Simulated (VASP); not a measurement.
# KSrZrBiO6 in VASP: notebook, part 2 of 2

VASP 6.6.1. The steps go on from the part before.

### 3 Single point, PBE (uniaxial z strain +1.0%)

Input file INCAR:

```
SYSTEM = KSrZrBiO6
PREC = Accurate
ENCUT = 520
EDIFF = 1E-7
ISMEAR = -1
SIGMA = 0.02
LREAL = .False.
LASPH = .True.
NELM = 80
ALGO = Normal
ISIF = 2
LWAVE = .False.
LCHARG = .True.
GGA = PE
LELF = .True.
LVHAR = .True.
NBANDS = 52
```

Input file KPOINTS:

```
Automatic mesh
0
Gamma
  6 6 6
  0 0 0
```

Input file POSCAR:

```
KSrZrBiO6
1.0
    0.0000000000      4.2138531700      4.2559917017
    4.2138531700      0.0000000000      4.2559917017
    4.2138531700      4.2138531700      0.0000000000
K Sr Zr Bi O
1 1 1 1 6
Direct
    0.7500000000      0.7500000000      0.7500000000
    0.2500000000      0.2500000000      0.2500000000
    0.5000000000      0.5000000000      0.5000000000
    0.0000000000      0.0000000000      0.0000000000
    0.7484780883      0.2515219117      0.2515219117
    0.2515219117      0.7484780883      0.7484780883
    0.7485539487      0.7485539487      0.2514460513
    0.2514460513      0.2514460513      0.7485539487
    0.2515219117      0.7484780883      0.2515219117
    0.7484780883      0.2515219117      0.7484780883
```

Potentials or basis: VASP PAW PBE potentials, release 64 (K_sv, Sr_sv, Zr_sv, Bi_d, O).

Command:

```sh
$ cat potpaw_PBE.64/K_sv/POTCAR potpaw_PBE.64/Sr_sv/POTCAR potpaw_PBE.64/Zr_sv/POTCAR potpaw_PBE.64/Bi_d/POTCAR potpaw_PBE.64/O/POTCAR > POTCAR
$ mpirun -np 1 vasp_std > vasp.out
```

OUTCAR:

```text
SYSTEM = KSrZrBiO6
   PREC = Accurate
   ENCUT = 520
   EDIFF = 1E-7
   ISMEAR = -1
   LREAL = .False.
   LASPH = .True.
   NELM = 80
   ISIF = 2
   GGA = PE

 ion  position               nearest neighbor table
   1  0.750  0.750  0.750-   3 3.66   3 3.66   4 3.66   4 3.66   4 3.66   4 3.66   3 3.66   3 3.66
                             2 4.21   2 4.21   2 4.21   2 4.21   2 4.26   2 4.26
   2  0.250  0.250  0.250-   8 2.98   8 2.98   7 2.98   7 2.98   5 2.99  10 2.99   6 2.99   9 2.99
                             9 2.99   5 2.99   6 2.99  10 2.99   3 3.66   4 3.66   4 3.66   3 3.66
   3  0.500  0.500  0.500-   5 2.09   6 2.09   9 2.09  10 2.09   7 2.12   8 2.12   2 3.66   2 3.66
                             1 3.66   1 3.66   2 3.66   1 3.66   2 3.66   1 3.66
   4  0.000  0.000  0.000-   5 2.12   6 2.12   9 2.12  10 2.12   7 2.14   8 2.14   1 3.66   1 3.66
                             2 3.66   2 3.66   2 3.66   2 3.66   1 3.66   1 3.66
   5  0.748  0.252  0.252-   3 2.09   4 2.12   2 2.99   2 2.99
   6  0.252  0.748  0.748-   3 2.09   4 2.12   2 2.99   2 2.99
   7  0.749  0.749  0.251-   3 2.12   4 2.14   2 2.98   2 2.98
   8  0.251  0.251  0.749-   3 2.12   4 2.14   2 2.98   2 2.98
   9  0.252  0.748  0.252-   3 2.09   4 2.12   2 2.99   2 2.99
  10  0.748  0.252  0.748-   3 2.09   4 2.12   2 2.99   2 2.99

  LATTYP: Found a body centered tetragonal cell.
 ALAT       =     5.9592883029
 C/A-ratio  =     1.4283556980

  Lattice vectors:

 A1 = (  -4.2138531700,   0.0000000000,   4.2559917017)
 A2 = (   4.2138531700,   0.0000000000,   4.2559917017)
 A3 = (   0.0000000000,   4.2138531700,  -4.2559917017)

Analysis of symmetry for initial positions (statically):
=====================================================================
 Subroutine PRICEL returns:
 Original cell was already a primitive cell.

 Routine SETGRP: Setting up the symmetry group for a
 body centered tetragonal supercell.

 Subroutine GETGRP returns: Found  8 space group operations
 (whereof  8 operations were pure point group operations)
 out of a pool of 16 trial point group operations.

The static configuration has the point symmetry D_2d.

Analysis of symmetry for dynamics (positions and initial velocities):
=====================================================================
 Subroutine PRICEL returns:
 Original cell was already a primitive cell.

 Routine SETGRP: Setting up the symmetry group for a
 body centered tetragonal supercell.

 Subroutine GETGRP returns: Found  8 space group operations
 (whereof  8 operations were pure point group operations)
 out of a pool of 16 trial point group operations.

The dynamic configuration has the point symmetry D_2d.

 Subroutine INISYM returns: Found  8 space group operations
 (whereof  8 operations are pure point group operations),
 and found     1 'primitive' translations

----------------------------------------------------------------------------------------

                                     Primitive cell

  volume of cell :     151.1435

  direct lattice vectors                    reciprocal lattice vectors
[... 56 lines left out ...]
 Found     30 irreducible k-points:

 Following reciprocal coordinates:
            Coordinates               Weight
  0.000000  0.000000  0.000000      1.000000
  0.166667  0.000000  0.000000      8.000000
  0.333333 -0.000000  0.000000      8.000000
  0.500000  0.000000  0.000000      4.000000
  0.166667  0.166667  0.000000      2.000000
  0.333333  0.166667  0.000000      8.000000
[... 16 lines left out ...]
  0.333333  0.000000  0.333333      4.000000
  0.500000  0.000000  0.333333     16.000000
 [... further k-points ...]
   k-points           NKPTS =     30   k-points in BZ     NKDIM =     30   number of bands    NBANDS=     52
   number of dos      NEDOS =    301   number of ions     NIONS =     10
   total plane-waves  NPLWV = 110592
   dimension x,y,z NGX =    48 NGY =   48 NGZ =   48
   dimension x,y,z NGXF=    96 NGYF=   96 NGZF=   96
   ions per type =               1   1   1   1   6
   NGX,Y,Z   is equivalent  to a cutoff of  13.32, 13.32, 13.39 a.u.
   NGXF,Y,Z  is equivalent  to a cutoff of  26.65, 26.65, 26.78 a.u.
 SYSTEM =  KSrZrBiO6
   PREC   = accura    normal or accurate (medium, high low for compatibility)
   ISTART =      0    job   : 0-new  1-cont  2-samecut
   ICHARG =      2    charge: 1-file 2-atom 10-const
   ISPIN  =      1    spin polarized calculation?
   LNONCOLLINEAR =      F non collinear calculations
   LSORBIT =      F    spin-orbit coupling
   LASPH  =      T    aspherical Exc in radial PAW
   ENCUT  =  520.0 eV  38.22 Ry    6.18 a.u.  11.14 11.14 11.08*2*pi/ulx,y,z
   NELM   =     80;   NELMIN=  2; NELMDL= -5     # of ELM steps
   EDIFF  = 0.1E-06   stopping-criterion for ELM
   LREAL  =      F    real-space projection
   EDIFFG = 0.1E-05   stopping-criterion for IOM
   NSW    =      0    number of steps for IOM
   IBRION =     -1    ionic relax: 0-MD 1-quasi-New 2-CG
   NFREE  =      0    steps in history (QN), initial steepest desc. (CG)
   ISIF   =      2    stress and relaxation
   ISYM   =      2    0-nonsym 1-usesym 2-fastsym
   POTIM  = 0.5000    time-step for ionic-motion
   TEBEG  =    0.0;   TEEND  =   0.0 temperature during run
   PSTRESS=    0.0 pullay stress
   NELECT =      82.0000    total number of electrons
   NUPDOWN=      -1.0000    fix difference up-down
   EMIN   =  10.00;   EMAX   =-10.00  energy-range for DOS
   EFERMI =   0.00;   METHOD = LEGACY
   ISMEAR =    -1;   SIGMA  =   0.02  broadening in eV -4-tet -1-fermi 0-gaus
   EFERMI_NEDOS =   21; number of points for ismear=-14 and -15
   IALGO  =     38    algorithm
   IMIX   =      4    mixing-type and parameters
     AMIX     =   0.40;   BMIX     =  1.00
     AMIX_MAG =   1.60;   BMIX_MAG =  1.00
  volume/ion in A,a.u.               =      15.11       102.00
  Fermi-wavevector in a.u.,A,eV,Ry     =   1.335210  2.523181 24.256275  1.782786
  Thomas-Fermi vector in A             =   2.463932
   LORBIT       =      0    0 simple, 1 ext, 2 COOP (PROOUT), +10 PAW based schemes
   GGA     = PE    functional components
   LHFCALC =     F    Hartree Fock is set to
   AEXX    =    0.0000 exact exchange contribution
   IVDW    =     0    specifies the selected vdW correction
   LEPSILON=     F    determine dielectric tensor
   LRPA    =     F    only Hartree local field effects (RPA)
 non-spin polarized calculation
  energy-cutoff  :      520.00
  volume of cell :      151.14
 maximum number of plane-waves:      4088
 NGX is ok and might be reduce to    48
   NGX = 23   NGY = 23   NGZ = 23

 number of electron      82.0000018 magnetization

 Free energy of the ion-electron system (eV)
  ---------------------------------------------------
  ext. energy  EPLUGINS =         0.00000000
  ---------------------------------------------------
  free energy    TOTEN  =       -66.82659752 eV

  energy without entropy =      -66.82659752  energy(sigma->0) =      -66.82659752

 E-fermi :   3.5351     XC(G=0): -10.2172

 val. band max:        3.0620440752   @ k =   0.0000   0.0000   0.0000
 cond. band min:       4.0561765578   @ k =   0.5000   0.0000   0.5000
 fundamental gap:      0.9941324827
 Fermi energy:         3.5350933746

 k-point     1 :       0.0000    0.0000    0.0000
  band No.  band energies     occupation
      1     -44.5210      2.00000
      2     -30.6252      2.00000
      3     -24.4416      2.00000
      4     -22.7472      2.00000
      5     -22.7472      2.00000
      6     -22.7118      2.00000
[... 1309 lines left out ...]
     51      10.8050      0.00000
     52      11.1813      0.00000

 [... further k-points ...]
[... 5 lines left out ...]
  --------------------------------------------------------------------------------------
  -------------------------------------------------------------------------------------
  Total       -2.1951076     -2.1951076     -4.0125694      0.0000000      0.0000000     -0.0000000
  in kB      -23.2689524    -23.2689524    -42.5347192      0.0000000      0.0000000     -0.0000000
  external PRESSURE =     -29.6908747 kB  Pullay stress =       0.0000000 kB

 VOLUME and BASIS-vectors are now :
 -----------------------------------------------------------------------------
  energy-cutoff  :      520.00
  volume of cell :      151.14
      direct lattice vectors                 reciprocal lattice vectors
     0.000000000  4.213853170  4.255991702    -0.118656246  0.118656246  0.117481432
     4.213853170  0.000000000  4.255991702     0.118656246 -0.118656246  0.117481432
     4.213853170  4.213853170  0.000000000     0.118656246  0.118656246 -0.117481432

 POSITION                                       TOTAL-FORCE (eV/Angst)
 -----------------------------------------------------------------------------------
      6.32078      6.32078      6.38399         0.000000      0.000000     -0.000000
      2.10693      2.10693      2.12800         0.000000      0.000000     -0.000000
      4.21385      4.21385      4.25599        -0.000000     -0.000000     -0.000000
      0.00000      0.00000      0.00000         0.000000      0.000000     -0.000000
      2.11975      4.21385      4.25599         0.018151      0.000000      0.000000
      6.30795      4.21385      4.25599        -0.018151      0.000000      0.000000
      4.21385      4.21385      6.37168         0.000000      0.000000     -0.010999
      4.21385      4.21385      2.14030         0.000000      0.000000      0.010999
      4.21385      2.11975      4.25599         0.000000      0.018151      0.000000
      4.21385      6.30795      4.25599         0.000000     -0.018151      0.000000
 -----------------------------------------------------------------------------------
    total drift:                                0.000000      0.000000     -0.000000

  FREE ENERGIE OF THE ION-ELECTRON SYSTEM (eV)
  ---------------------------------------------------
  free  energy   TOTEN  =       -66.8265975222 eV

  energy  without entropy=      -66.8265975222  energy(sigma->0) =      -66.82659752
```

Run time: 4.5 min. Hardware: 1 thread of AMD EPYC 9R45 (Zen 5), shared host; peak memory 0.45 GiB.

What came out:

- Free energy: -66.8266 eV
- Pressure: -3.0 GPa
- Largest force: 0.018 eV/Å
- Band gap on the k mesh: 0.99 eV, indirect (least direct gap 1.04 eV)

Forces in eV/Å, atoms in the order of the input:
```
K    0.000  0.000  0.000
Sr   0.000  0.000  0.000
Zr   0.000  0.000  0.000
Bi   0.000  0.000  0.000
O    0.018  0.000  0.000
O   -0.018  0.000  0.000
O    0.000  0.000 -0.011
O    0.000  0.000  0.011
O    0.000  0.018  0.000
O    0.000 -0.018  0.000
```

Stress tensor (GPa, compression positive):
```
-2.33  0.00  0.00
 0.00 -2.33  0.00
 0.00  0.00 -4.25
```

Caveat: the cell differs from its parent crystal (uniaxial z strain +1.0%); spin-orbit coupling is left out, which moves the levels of the heavy elements. A k mesh can miss the band edges.
